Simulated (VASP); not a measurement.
Wanted: the native input for a VASP 6.6.1 run.

```
Task                   : relaxation of cell and atoms
Functional             : LDA
Potentials or basis    : VASP PAW PBE potentials, release 64 (Eu, N)
Cutoff                 : 600 eV
k mesh                 : 7 × 7 × 7
Occupations            : fermi-dirac, width 0.02 eV
Spin                   : collinear spin, ferromagnetic start
Starting moments       : [7.0, 0.0] μB
Dipole correction      : no
Further INCAR settings : ALGO = Normal; EDIFF = 1e-07; IBRION = 2; EDIFFG = -0.01; NSW = 80; ISIF = 3
```

The structure of EuN lies in POSCAR:

```
EuN
1.0
    3.5454330000      0.0000000000      0.0000000000
    1.7727165000      3.0704350454      0.0000000000
    1.7727165000      1.0234783485      2.8948339224
Eu N
1 1
Direct
    0.0000000000      0.0000000000      0.0000000000
    0.5000000000      0.5000000000      0.5000000000
```

One way to write it, as run:

INCAR

```
SYSTEM = EuN
PREC = Accurate
ENCUT = 600
EDIFF = 1E-7
ISMEAR = -1
SIGMA = 0.02
LREAL = .False.
LASPH = .True.
NELM = 200
ALGO = Normal
ISIF = 3
LWAVE = .False.
LCHARG = .False.
ISPIN = 2
MAGMOM = 7 0
LORBIT = 11
LMAXMIX = 6
GGA = CA
IBRION = 2
NSW = 80
EDIFFG = -0.01
GGA_COMPAT = .False.
NELMIN = 4
```

KPOINTS

```
Automatic mesh
0
Gamma
  7 7 7
  0 0 0
```

Potentials or basis: VASP PAW PBE potentials, release 64 (Eu, N).

Launch:

```bash
$ cat potpaw_PBE.64/Eu/POTCAR potpaw_PBE.64/N/POTCAR > POTCAR
$ mpirun -np 1 vasp_std > vasp.out
```

Results of the run:

```yaml
Relaxed_volume: 14.93 Å³/atom
Relaxed_cell: a = 3.482 Å, b = 3.482 Å, c = 3.482 Å, α = 60.00°, β = 60.00°, γ = 60.00°
Space_group_after_relaxing_to_0.1_Å: Fm-3m (No. 225)
Energy_gained_by_relaxing: 19.3 meV/atom
Ionic_steps: 3
Pressure_after_relaxing: -0.1 GPa
Band_gap_on_the_k_mesh: zero (filled and empty bands overlap)
Net_moment: 6.00 μB per cell
Site_moments: Eu +6.12; N -0.28 μB
Valence_electrons_inside_the_program's_atomic_spheres: Eu 14.68; N 3.60
```

Caveat: the PAW data sets were made with another functional, which shifts forces and pressure a little; spin-orbit coupling is left out, which moves the levels of the heavy elements; a cell with one magnetic atom can't hold antiferromagnetic order, which such compounds often take; semilocal functionals describe open f shells poorly, which spoils levels, moments and volumes.

Run time: 6.3 min on 1 thread of Intel Xeon 8259CL (shared host), peak memory 0.19 GiB.
